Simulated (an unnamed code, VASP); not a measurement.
# Cross-check of HfS2 between VASP and the unnamed code

Aim: how closely do two programs agree when they are given the same cell, functional and k mesh? Of the first pair: The cell is taken from a series of runs on this material, whose earlier steps may have relaxed, scaled, displaced or heated it; both programs get it as it stands.

Method: plane waves, with VASP 6.6.1 beside it; LDA, in the unnamed code.

## Step 1: The starting structure

Symmetry: P-3m1, No. 164, trigonal system. The conventional cell has a = 3.560 Å, b = 3.560 Å, c = 5.666 Å, α = 90.00°, β = 90.00°, γ = 120.00°. Nearest to Hf lie 6 S at 2.51 Å. S has 3 Hf at 2.51 Å nearest. Farther neighbours and most contacts between anions are not listed.

## Step 2: unnamed code: relaxation of cell and atoms, LDA

The unnamed code runs on its default PAW (the set named soft_2) files.

The relaxed volume is the usual yardstick between codes: in a stiff, nearly cubic crystal its relative difference is about their pressure difference at one cell divided by the bulk modulus.

File input.yaml:

```yaml
crystal:
  lattice:
    - [3.5604407037, 0.0, 0.0]
    - [-1.7802203518, 3.083432098, 0.0]
    - [0.0, 0.0, 5.6656376678]
  atoms:
    - { symbol: Hf, position: [0.0, 0.0, 0.0] }
    - { symbol: S, position: [0.6666666667, 0.3333333333, 0.7451827174] }
    - { symbol: S, position: [0.3333333333, 0.6666666667, 0.2548172826] }
kpoints:
  mp_grid: { grid: [6, 6, 4] }
hamiltonian:
  xc: lda
scf:
  occupations: { method: gaussian, width: 0.02 }
output:
  forces: true
  stress: true
  eigenvalues: true
basis:
  ecutwfc: 260.0
relax:
  adjacent_minimum: "off"
  f_tol: 0.005
  max_steps: 80
  cell: { stress_tol: 0.05 }
```

Started as:

```console
$ dft run input.yaml --threads 8 --pin off --max-ram 14336MiB --backend cpu --events-out ev --progress --plain --runs-dir out
```

Numbers of over 12 decimals in the logs are rounded to 6 here.

Log:

```text
Warning: basis.ecutwfc = 260 eV is below the records' recommended 420 eV, and the density's cutoff is lower with it unless basis.ecutrho_ratio is high enough to keep the records' density cutoff: compare with a run at a higher cutoff
Engine: dft, aarch64-unknown-linux-gnu
Pseudopotentials: kind: paw
Pseudopotential: Hf, paw, valence charge 26, recommended cutoff 420 eV (normal), Hf.paw
Pseudopotential: S, paw, valence charge 6, recommended cutoff 420 eV (normal), S.paw
Functional definition: SPW92
  exchange = slater_x
  correlation = pw_c
Crystal: 3 atoms, lattice volume = 62.200 Å³
Basis set: ecut = 260 eV, 603 PW (Γ)
Bands: 23, of which v1, the nominal top of the filled ones, is band 19 counted from 1 (18 counted from 0)
Symmetry: 12 space group operations
Space group: P-3m1 (ITA 164), of the structure as read, at distance tolerance 4.0e-5 Å
k-points: 24 of 144
Non-local potential: Hf, projectors of the file, l = 0: 3, l = 1: 2, l = 2: 2, l = 3: 3
Non-local potential: S, projectors of the file, l = 0: 2, l = 1: 2, l = 2: 2
PAW form: soft (Blöchl's): semilocal exchange-correlation on the pseudo side does not see the compensation charge
PAW frozen core: Hf, regenerated for the run's functional, and the local potential with it (the file was generated under x = pbe(κ = 0.804, μ = 0.219515), c = pbe(β = 0.066725))
PAW frozen core: S, regenerated for the run's functional, and the local potential with it (the file was generated under x = pbe(κ = 0.804, μ = 0.219515), c = pbe(β = 0.066725))
PAW one-centre angular grid: Hf, 590 points (default); XC on 64 Gauss nodes
PAW one-centre angular grid: S, 110 points (default); XC on 64 Gauss nodes
Initial density: superposition of atomic densities (neutral atoms: chi_scale 0, normalization atom), corrected by the library's trained network
Initial wavefunctions: pseudopotential atomic-orbital guess
Functional: x = slater, c = lda
SCF iter   1: F=—  HF=-17220.043827 eV  |F-HF|=—  |Δ(HF+E_count)|=         —  Δρ=8.18e-3  dr2=4.17e-2  ethr=1.77e-3  ⟨swp⟩=5.6  Hψ=2194  notcnv=0
preconditioner: auto → Resta (q_TF=auto, 2.513 Å⁻¹)  ε∞=5.8  [insulator: Δε(μ)=0.446 eV  Ē_g=11.739 eV  σ=0.020 eV  W_gap=1.00  n_scr=22 (ndim 8)  ℏωp=25.8 eV  f_vac=0.034  D(μ)=0.00/eV (n_scr^D=0)  ε∞_Penn≈5.8]
SCF iter   2: F=—  HF=-17219.884354 eV  |F-HF|=—  |Δ(HF+E_count)|=   1.59e-1  Δρ=5.27e-3  dr2=2.55e-2  ethr=1.10e-4  ⟨swp⟩=2.0  Hψ=1296  notcnv=0
SCF iter   3: F=—  HF=-17219.869054 eV  |F-HF|=—  |Δ(HF+E_count)|=   1.53e-2  Δρ=2.26e-3  dr2=2.56e-3  ethr=6.72e-5  ⟨swp⟩=2.0  Hψ=1104  notcnv=0
SCF iter   4: F=—  HF=-17219.867277 eV  |F-HF|=—  |Δ(HF+E_count)|=   1.78e-3  Δρ=6.31e-4  dr2=2.69e-4  ethr=6.74e-6  ⟨swp⟩=3.0  Hψ=1008  notcnv=0
SCF iter   5: F=—  HF=-17219.867169 eV  |F-HF|=—  |Δ(HF+E_count)|=   1.09e-4  Δρ=1.50e-4  dr2=2.38e-5  ethr=7.08e-7  ⟨swp⟩=2.0  Hψ=983  notcnv=0
SCF iter   6: F=—  HF=-17219.867169 eV  |F-HF|=—  |Δ(HF+E_count)|=   1.22e-7  Δρ=3.45e-5  dr2=1.75e-6  ethr=6.25e-8  ⟨swp⟩=2.0  Hψ=997  notcnv=0
SCF iter   7: F=-17219.867169 eV  HF=-17219.867169 eV  |F-HF|=1.50e-8  |Δ(HF+E_count)|=   3.09e-8  Δρ=8.17e-6  dr2=5.82e-8  ethr=2.63e-10  ⟨swp⟩=3.0  Hψ=2103  notcnv=0
SCF 1 converged in 7 iterations: F = -17219.867169 eV  dr2 = 5.82e-8
  greatest PAW one-centre occupation: 0.998 electrons in one spin orbital (limit 2), on the Hf atom at site 0 (counted from 0), in its partial waves of l = 3
relax step   1: F+E_penalty+E_count = -17219.86716879 eV  Δ(F+E_penalty+E_count) = +0.000e0 eV  max|allowed force component| = 5.177e-4 eV/Å  Δτ_max = 0.0000 Å  P = -0.028 GPa  Ω = 62.200 Å³  (7 SCF iters, dr2 threshold 1.00e-7 eV, accepted)
Initial density: handed on by an earlier stage of this run
Initial wavefunctions: pseudopotential atomic-orbital guess (no wavefunctions were taken with the density)
iter 1 solved again at ethr=1.38e-7 eV; its pass at ethr=3.10e-3 eV (dr2=5.24e-5 eV) is discarded
SCF iter   1: F=—  HF=-17219.867172 eV  |F-HF|=—  |Δ(HF+E_count)|=         —  Δρ=8.44e-6  dr2=6.24e-8  ethr=1.38e-7  ⟨swp⟩=3.2  Hψ=3670  notcnv=0
preconditioner: auto → Resta (q_TF=auto, 2.513 Å⁻¹)  ε∞=5.3  [insulator: Δε(μ)=0.543 eV  Ē_g=12.499 eV  σ=0.020 eV  W_gap=1.00  n_scr=22 (ndim 8)  ℏωp=25.8 eV  f_vac=0.029  D(μ)=0.00/eV (n_scr^D=0)  ε∞_Penn≈5.3]
SCF iter   2: F=—  HF=-17219.867169 eV  |F-HF|=—  |Δ(HF+E_count)|=   3.03e-6  Δρ=5.30e-6  dr2=2.85e-8  ethr=1.64e-10  ⟨swp⟩=2.3  Hψ=1026  notcnv=0
SCF iter   3: F=—  HF=-17219.867169 eV  |F-HF|=—  |Δ(HF+E_count)|=   1.13e-8  Δρ=2.20e-6  dr2=4.61e-9  ethr=7.51e-11  ⟨swp⟩=2.9  Hψ=926  notcnv=0
SCF iter   4: F=—  HF=-17219.867169 eV  |F-HF|=—  |Δ(HF+E_count)|=  4.73e-10  Δρ=5.02e-7  dr2=3.03e-10  ethr=1.21e-11  ⟨swp⟩=2.0  Hψ=899  notcnv=0
SCF iter   5: F=-17219.867169 eV  HF=-17219.867169 eV  |F-HF|=0.00e0  |Δ(HF+E_count)|=  1.02e-10  Δρ=1.90e-7  dr2=1.92e-11  ethr=1.00e-12  ⟨swp⟩=4.0  Hψ=2764  notcnv=0
SCF 2 converged in 5 iterations: F = -17219.867169 eV  dr2 = 1.92e-11
relax step   2: F+E_penalty+E_count = -17219.86716880 eV  Δ(F+E_penalty+E_count) = -4.497e-9 eV  max|allowed force component| = 5.296e-4 eV/Å  Δτ_max = 0.0000 Å  P = -0.029 GPa  Ω = 62.200 Å³  stress off target by 4.83e-2 GPa  SCF on the basis re-selected at this cell (its energy is not comparable with the rows above)  (5 SCF iters)
basis re-selected at this cell: Δ(F+E_penalty+E_count) = -4.497e-9 eV, ΔP = -0.000 GPa vs the last step (what re-selecting the basis moved, of the pressure what is left beyond the Pulay correction that the steps carried, after the strain that the cell walked since its last selection, with what the two solves' SCF thresholds leave and, on support functions, any second-order correction that the steps lacked; it is no m [...]
SCF converged after 5 iterations
Free energy (F): -17219.867169 eV
Harris-Foulkes:  -17219.867169 eV  (|F-HF|=0.00e0)
Internal energy: -17219.867169 eV  (E = F + TS)
E sigma→0 (E₀):  -17219.867169 eV
Fermi energy:    10.433771 eV
--- Per-component energies (eV) ---
  E_band       = -200.682250
  E_kinetic    = 640.449650
  E_local      = -7909.555883  (includes V_loc(G=0)·N_el)
  E_nonlocal   = -1145.348657
  E_hartree    = 3657.155429
  E_xc         = -491.109012
  E_vxc        = -443.372940  (∫ρ·V_xc dr)
  E_paw        = -7851.102003  (= ΣΔE_a)
  E_vpaw       = 1342.834634  (= ΣTr[D̂ρ^β])
  E_aug_tail   = 0.000029  (compensation charges beyond the density's cutoff)
  E_ewald      = -4123.120359
  E_core_change = 2.763638  (= ΣΔE_core)
  E_smearing   = -0.000000  (= −TS)
  E_closure    = 0.000000  (closes the sum)
  Σ components = -17219.867169   (vs F -17219.867169, Δ=0.00e0)
--- Forces (eV/Å), atoms counted from 1 ---
  atom   1  Hf     0.00000000     0.00000000    -0.00000000
  atom   2  S     -0.00000000    -0.00000000    -0.00052961
  atom   3  S      0.00000000     0.00000000     0.00052961
  max |Σ_I F_I| component: 9.25e-18 eV/Å
--- Stress (GPa, compression-positive) ---
       -0.018856       0.000000       0.000000
        0.000000      -0.018856       0.000000
        0.000000       0.000000      -0.048268
  P = ⅓ Tr σ = -0.0287 GPa (-0.287 kbar)
--- Band table (eV; the first three rows and the last of 24) ---
  k-point 0: bands = [... 15 lower, 7.0394, 9.9675, 9.9675, 10.1629, 11.7623, 11.7623, 12.3103, 15.2405]
  k-point 1: bands = [... 15 lower, 7.0703, 9.0460, 9.8568, 9.8568, 11.7334, 11.7334, 12.6073, 15.5481]
  k-point 2: bands = [... 15 lower, 7.1024, 7.7703, 9.7496, 9.7496, 11.7037, 11.7037, 12.7008, 15.9041]
  k-point 23: bands = [... 15 lower, 6.0879, 7.4446, 8.0499, 8.0499, 12.6704, 13.1055, 13.1055, 16.4033]
--- Relaxed structure (1 steps of the walk, 1 accepted, 1 SCFs on fresh bases) ---
  F+E_penalty+E_count = -17219.86716880 eV   max|allowed force component| = 5.296e-4 eV/Å   (the final SCF, on the basis selected at the relaxed cell)
  cell:  # Å, volume = 62.1995 Å³
    - [3.560441, -2.8867514492031113e-11, 0.0]
    - [-1.780220, 3.083432, 0.0]
    - [0.0, 0.0, 5.6656376678]
  atoms:
    - { symbol: Hf, position: [0.0, 0.0, 0.0] }
    - { symbol: S, position: [0.666667, 0.333333, 0.7451827174] }
    - { symbol: S, position: [0.333333, 0.666667, 0.2548172826] }
```

Run time: 1.1 s. Hardware: 8 threads of Arm Neoverse V2, shared host; peak memory 0.33 GiB.

The column dr2 measures how far the density is from self-consistency, as an energy; F and HF (Harris–Foulkes) agree once it is small.

## Step 3: VASP: relaxation of cell and atoms, LDA

The same cell, functional (in two slightly different forms), mesh and smearing now go to VASP, with its own data sets.

Lines of VASP's logs that name or quote its potential files are left out.

File INCAR:

```
SYSTEM = HfS2
PREC = Accurate
ENCUT = 500
EDIFF = 1E-07
NELM = 120
ISMEAR = 0
SIGMA = 0.02
LREAL = .FALSE.
ALGO = Normal
GGA = CA
NBANDS = 17
LASPH = .TRUE.
LORBIT = 11
LWAVE = .FALSE.
LCHARG = .FALSE.
ISIF = 3
IBRION = 2
NSW = 80
EDIFFG = -0.005
GGA_COMPAT = .FALSE.
NELMIN = 4
EFERMI = MIDGAP
KPAR = 2
```

File POSCAR:

```
HfS2
1.0
    3.5604410000      0.0000000000      0.0000000000
   -1.7802200000      3.0834320000      0.0000000000
    0.0000000000      0.0000000000      5.6656380000
Hf S
1 2
Direct
    0.0000000000      0.0000000000      0.0000000000
    0.6666665335      0.3333334414      0.7451826255
    0.3333331857      0.6666665586      0.2548171980
```

File KPOINTS:

```
Automatic mesh
0
Gamma
6 6 4
0 0 0
```

PAW data sets: Hf_pv and S (LDA family, release 64).

Started as:

```console
$ mpirun -np 2 vasp_std
```

Log:

```text
[banner, memory and clock lines left out]
running    2 mpi-ranks, on    1 nodes
 distrk:  each k-point on    1 cores,    2 groups
 distr:  one band on    1 cores,    1 groups

 POSCAR found type information on POSCAR HfS
 POSCAR found :  2 types and       3 ions
 LDA part: xc-table for (Slater(with rela. corr.)+CA(PZ))
 , standard interpolation
 POSCAR, INCAR and KPOINTS ok, starting setup
 FFT: planning ... GRIDC
 FFT: planning ... GRID_SOFT
 FFT: planning ... GRID
 WAVECAR not read
 entering main loop
       N       E                     dE             d eps       ncg     rms          rms(c)
DAV:   1     0.828750460504E+02    0.82875E+02   -0.10766E+04   816   0.112E+03
DAV:   2    -0.219432723782E+02   -0.10482E+03   -0.10190E+03  1110   0.237E+02
DAV:   3    -0.265014357361E+02   -0.45582E+01   -0.45451E+01  1033   0.438E+01
DAV:   4    -0.265535752344E+02   -0.52139E-01   -0.52114E-01  1157   0.540E+00
DAV:   5    -0.265545587222E+02   -0.98349E-03   -0.98332E-03  1101   0.686E-01    0.546E+01
DAV:   6    -0.249963076870E+02    0.15583E+01   -0.44079E+00   947   0.101E+01    0.394E+01
DAV:   7    -0.249188334297E+02    0.77474E-01   -0.15246E+00  1044   0.715E+00    0.311E+00
DAV:   8    -0.248665172360E+02    0.52316E-01   -0.21534E-01   959   0.277E+00    0.189E+00
DAV:   9    -0.248626548833E+02    0.38624E-02   -0.33615E-02  1091   0.106E+00    0.617E-01
DAV:  10    -0.248628115476E+02   -0.15666E-03   -0.29768E-03   950   0.303E-01    0.265E-01
DAV:  11    -0.248628439242E+02   -0.32377E-04   -0.19765E-04  1112   0.903E-02    0.339E-01
DAV:  12    -0.248628082594E+02    0.35665E-04   -0.12196E-04   965   0.628E-02    0.248E-02
DAV:  13    -0.248628090050E+02   -0.74563E-06   -0.87795E-06  1031   0.183E-02    0.488E-03
DAV:  14    -0.248628090143E+02   -0.92673E-08   -0.18154E-07   887   0.301E-03
   1 F= -.24862809E+02 E0= -.24862809E+02  d E =-.248628E+02
[...]
2 F= -.24862640E+02 E0= -.24862640E+02  d E =0.168695E-03
[...]
3 F= -.24862958E+02 E0= -.24862958E+02  d E =-.148839E-03
[...]
4 F= -.24862970E+02 E0= -.24862970E+02  d E =-.119585E-04
[...]
5 F= -.24862977E+02 E0= -.24862977E+02  d E =-.189782E-04
 curvature:  -1.26 expect dE=-0.936E-05 dE for cont linesearch -0.208E-08
 trial: gam= 0.43936 g(F)=  0.507E-06 g(S)=  0.693E-05 ort =-0.169E-06 (trialstep = 0.120E+01)
 search vector abs. value=  0.106E-04
 bond charge predicted
       N       E                     dE             d eps       ncg     rms          rms(c)
DAV:   1    -0.248630016788E+02   -0.24817E-04   -0.12102E-03   817   0.207E-01    0.333E-02
DAV:   2    -0.248629885966E+02    0.13082E-04   -0.69594E-05   837   0.559E-02    0.215E-02
DAV:   3    -0.248629855089E+02    0.30877E-05   -0.44881E-06  1019   0.133E-02    0.100E-02
DAV:   4    -0.248629842092E+02    0.12996E-05   -0.24099E-06  1062   0.903E-03    0.374E-03
DAV:   5    -0.248629841215E+02    0.87732E-07   -0.15920E-07   781   0.284E-03
   6 F= -.24862984E+02 E0= -.24862984E+02  d E =-.729008E-05
 trial-energy change:   -0.000007  1 .order   -0.000008   -0.000009   -0.000006
 step:   4.3549(harm=  4.3549)  dis= 0.00152  next Energy=   -24.862993 (dE=-0.160E-04)
 reached required accuracy - stopping structural energy minimisation
```

Parts of OUTCAR (step 3):

```text
ion  position               nearest neighbor table
   1  0.000  0.000  0.000-   3 2.51   3 2.51   2 2.51   2 2.51   3 2.51   2 2.51
   2  0.667  0.333  0.745-   1 2.51   1 2.51   1 2.51
   3  0.333  0.667  0.255-   1 2.51   1 2.51   1 2.51

  LATTYP: Found a hexagonal cell.
 ALAT       =     3.5604410000
 C/A-ratio  =     1.5912742270

 Subroutine GETGRP returns: Found 12 space group operations
 (whereof 12 operations were pure point group operations)

The static configuration has the point symmetry D_3d.

 Found     24 irreducible k-points:

   k-points           NKPTS =     24   k-points in BZ     NKDIM =     24   number of bands    NBANDS=     17

   dimension x,y,z NGX =    28 NGY =   28 NGZ =   42
   dimension x,y,z NGXF=    56 NGYF=   56 NGZF=   84

   ENCUT  =  500.0 eV  36.75 Ry    6.06 a.u.   6.49  6.49 10.33*2*pi/ulx,y,z

   NELECT =      22.0000    total number of electrons

 k-points in reciprocal lattice and weights: Automatic mesh
   0.00000000  0.00000000  0.00000000       0.007
   0.16666667 -0.00000000  0.00000000       0.042
   0.33333333 -0.00000000  0.00000000       0.042
   0.50000000 -0.00000000  0.00000000       0.021
   0.16666667  0.16666667  0.00000000       0.042
   0.33333333  0.16666667  0.00000000       0.083
   0.33333333  0.33333333  0.00000000       0.014
   0.00000000  0.00000000  0.25000000       0.014
   0.16666667 -0.00000000  0.25000000       0.042
[...]
0.33333333  0.16666667  0.50000000       0.083
   0.33333333  0.33333333  0.50000000       0.014

 average (electrostatic) potential at core
       1 -38.6339       2 -87.1281       3 -87.1281

 E-fermi :   4.3750

 k-point     1 :       0.0000    0.0000    0.0000
  band No.  band energies     occupation
    ...
      7       0.9938      2.00000
      8       0.9939      2.00000
      9       3.8868      2.00000
     10       3.8868      2.00000
     11       4.0759      2.00000
     12       5.7341      0.00000
     13       5.7341      0.00000
     14       6.2938      0.00000
     15       9.2279      0.00000
     16       9.2279      0.00000
    ...

 k-point     2 :       0.1667   -0.0000    0.0000
  band No.  band energies     occupation
    ...
      7       0.6893      2.00000
      8       1.1636      2.00000
      9       2.1470      2.00000
     10       3.1888      2.00000
     11       3.8647      2.00000
     12       5.5854      0.00000
     13       6.5401      0.00000
     14       6.7863      0.00000
     15       8.9655      0.00000
     16       9.3131      0.00000
    ...

 k-point     3 :       0.3333   -0.0000    0.0000
  band No.  band energies     occupation
    ...
      7       0.3114      2.00000
      8       0.7791      2.00000
      9       1.3540      2.00000
     10       2.5815      2.00000
     11       2.6526      2.00000
     12       5.0698      0.00000
     13       7.4495      0.00000
     14       7.7243      0.00000
     15      10.0641      0.00000
     16      10.0737      0.00000
    ...

  Total       -0.0109538     -0.0109538      0.0113115     -0.0000000      0.0000000      0.0000000
  in kB       -0.2823492     -0.2823491      0.2915707     -0.0000000      0.0000000      0.0000000
  external PRESSURE =      -0.0910425 kB  Pullay stress =       0.0000000 kB

  energy-cutoff  :      500.00
  volume of cell :       62.16
      direct lattice vectors                 reciprocal lattice vectors
     3.560034503 -0.000000000  0.000000000     0.280896154  0.162175443 -0.000000000
    -1.780016751  3.083079963 -0.000000000     0.000000000  0.324350978 -0.000000000
     0.000000000  0.000000000  5.663032458    -0.000000000  0.000000000  0.176583837

 POSITION                                       TOTAL-FORCE (eV/Angst)
 -----------------------------------------------------------------------------------
      0.00000     -0.00000      0.00000         0.000000     -0.000000      0.000000
      1.78002      1.02769      4.22269         0.000000     -0.000000      0.002854
      0.00000      2.05539      1.44034        -0.000000      0.000000     -0.002854
 -----------------------------------------------------------------------------------
    total drift:                                0.000520     -0.000000      0.000518

  FREE ENERGIE OF THE ION-ELECTRON SYSTEM (eV)
  ---------------------------------------------------
  free  energy   TOTEN  =       -24.8629841215 eV

  energy  without entropy=      -24.8629841215  energy(sigma->0) =      -24.86298412

 reached required accuracy - stopping structural energy minimisation

 total charge
# of ion       s       p       d       tot
------------------------------------------
    1        0.321   6.576   1.545   8.442
    2        1.342   2.425   0.000   3.767
    3        1.342   2.425   0.000   3.767
--------------------------------------------------
tot          3.005  11.426   1.545  15.975

[... 3 further parts left out ...]
```

The run keeps the 12 symmetry operations of its start, so it cannot find a distortion of lower symmetry.

## Step 4: Differences

Known differences besides the potentials themselves: the two LDA forms differ slightly; the data sets hold 38 valence electrons in the unnamed code (on its default PAW (the set named soft_2) files) and 22 in VASP; the cutoff is 260 eV in the unnamed code and 500 eV in VASP; VASP's log shows a relativistic correction to its local exchange, the unnamed code's none; the unnamed code adds a Pulay correction to the stress that steers its cell, VASP none; the unnamed code's log warns that its cutoff lies below the recommended one. Total energies have different zeros and are not compared.

Both answers:

| quantity | unnamed code | VASP | difference |
| --- | --- | --- | --- |
| volume (Å³) | 62.20 | 62.16 | +0.07 % |
| edge a after relaxation, in the typed setting (Å) | 3.560 | 3.560 | +0.01 % |
| edge c after relaxation, in the typed setting (Å) | 5.666 | 5.663 | +0.05 % |

## Step 5: unnamed code: relaxation, LDA

The two programs are compared at the cell with which this relaxation starts, whose forces are those of its first step.

The structure compared here is the start of the unnamed-code relaxation; VASP solves that cell, so the two are compared at the walk's first step.

input.yaml, the sections that differ from step 2:

```yaml
crystal:
  lattice:
    - [3.5425487399, 0.0, 0.0]
    - [-1.7712743699, 3.0679372029, 0.0]
    - [0.0, 0.0, 5.6371666462]
  atoms:
    - { symbol: Hf, position: [0.0, 0.0, 0.0] }
    - { symbol: S, position: [0.6666666667, 0.3333333333, 0.7451827174] }
    - { symbol: S, position: [0.3333333333, 0.6666666667, 0.2548172826] }
scf:
  occupations: { method: fixed }
relax:
  adjacent_minimum: "off"
  f_tol: 0.001
  max_steps: 60
  cell: { stress_tol: 0.01, fix: [volume] }
# kpoints, hamiltonian, output, basis: as in step 2
```

Started as:

```console
$ dft run input.yaml --threads 8 --pin off --max-ram 14336MiB --backend cpu --events-out ev --progress --plain --runs-dir out
```

Log:

```text
[...]
Crystal: 3 atoms, lattice volume = 61.267 Å³
Basis set: ecut = 260 eV, 579 PW (Γ)
Bands: 23, of which v1, the nominal top of the filled ones, is band 19 counted from 1 (18 counted from 0)
Symmetry: 12 space group operations
[...]
k-points: 24 of 144
[...]
--- Relaxed structure (8 steps of the walk, 7 accepted, 4 SCFs on fresh bases) ---
[...]
cell:  # Å, volume = 61.2665 Å³
    - [3.552988, -2.8952614183178505e-11, 0]
    - [-1.776494, 3.076978, 0]
    - [0, 0, 5.604090]
  atoms:
    - { symbol: Hf, position: [0, 0, 2.0515311856133495e-19] }
    - { symbol: S, position: [0.666667, 0.333333, 0.742148] }
    - { symbol: S, position: [0.333333, 0.666667, 0.257852] }
[key lines of the parts left out:]
SCF converged after 7 iterations
Free energy (F): -17219.868448 eV
Fermi energy:    10.486339 eV
P = ⅓ Tr σ = 0.4661 GPa (4.661 kbar)
```

Run time: 2.8 s. Hardware: 8 threads of Arm Neoverse V2, shared host; peak memory 0.34 GiB.

[end of part 1 of 2]

[Lines on the potential files, build, host, timing and source positions are cut from VASP's logs without a mark.]

[Logs are printed without paths, hosts, clocks, repeated set-up lines and the standing remarks that a program may print on its own settings, such as how far it seeks lower states.]

[Hosts, paths, dates, database ids (printed as entryN), source tags and the programs' standing remarks are cut or masked in the printed files.]

[VASP runs that did not converge can be left out without a line of their own.]
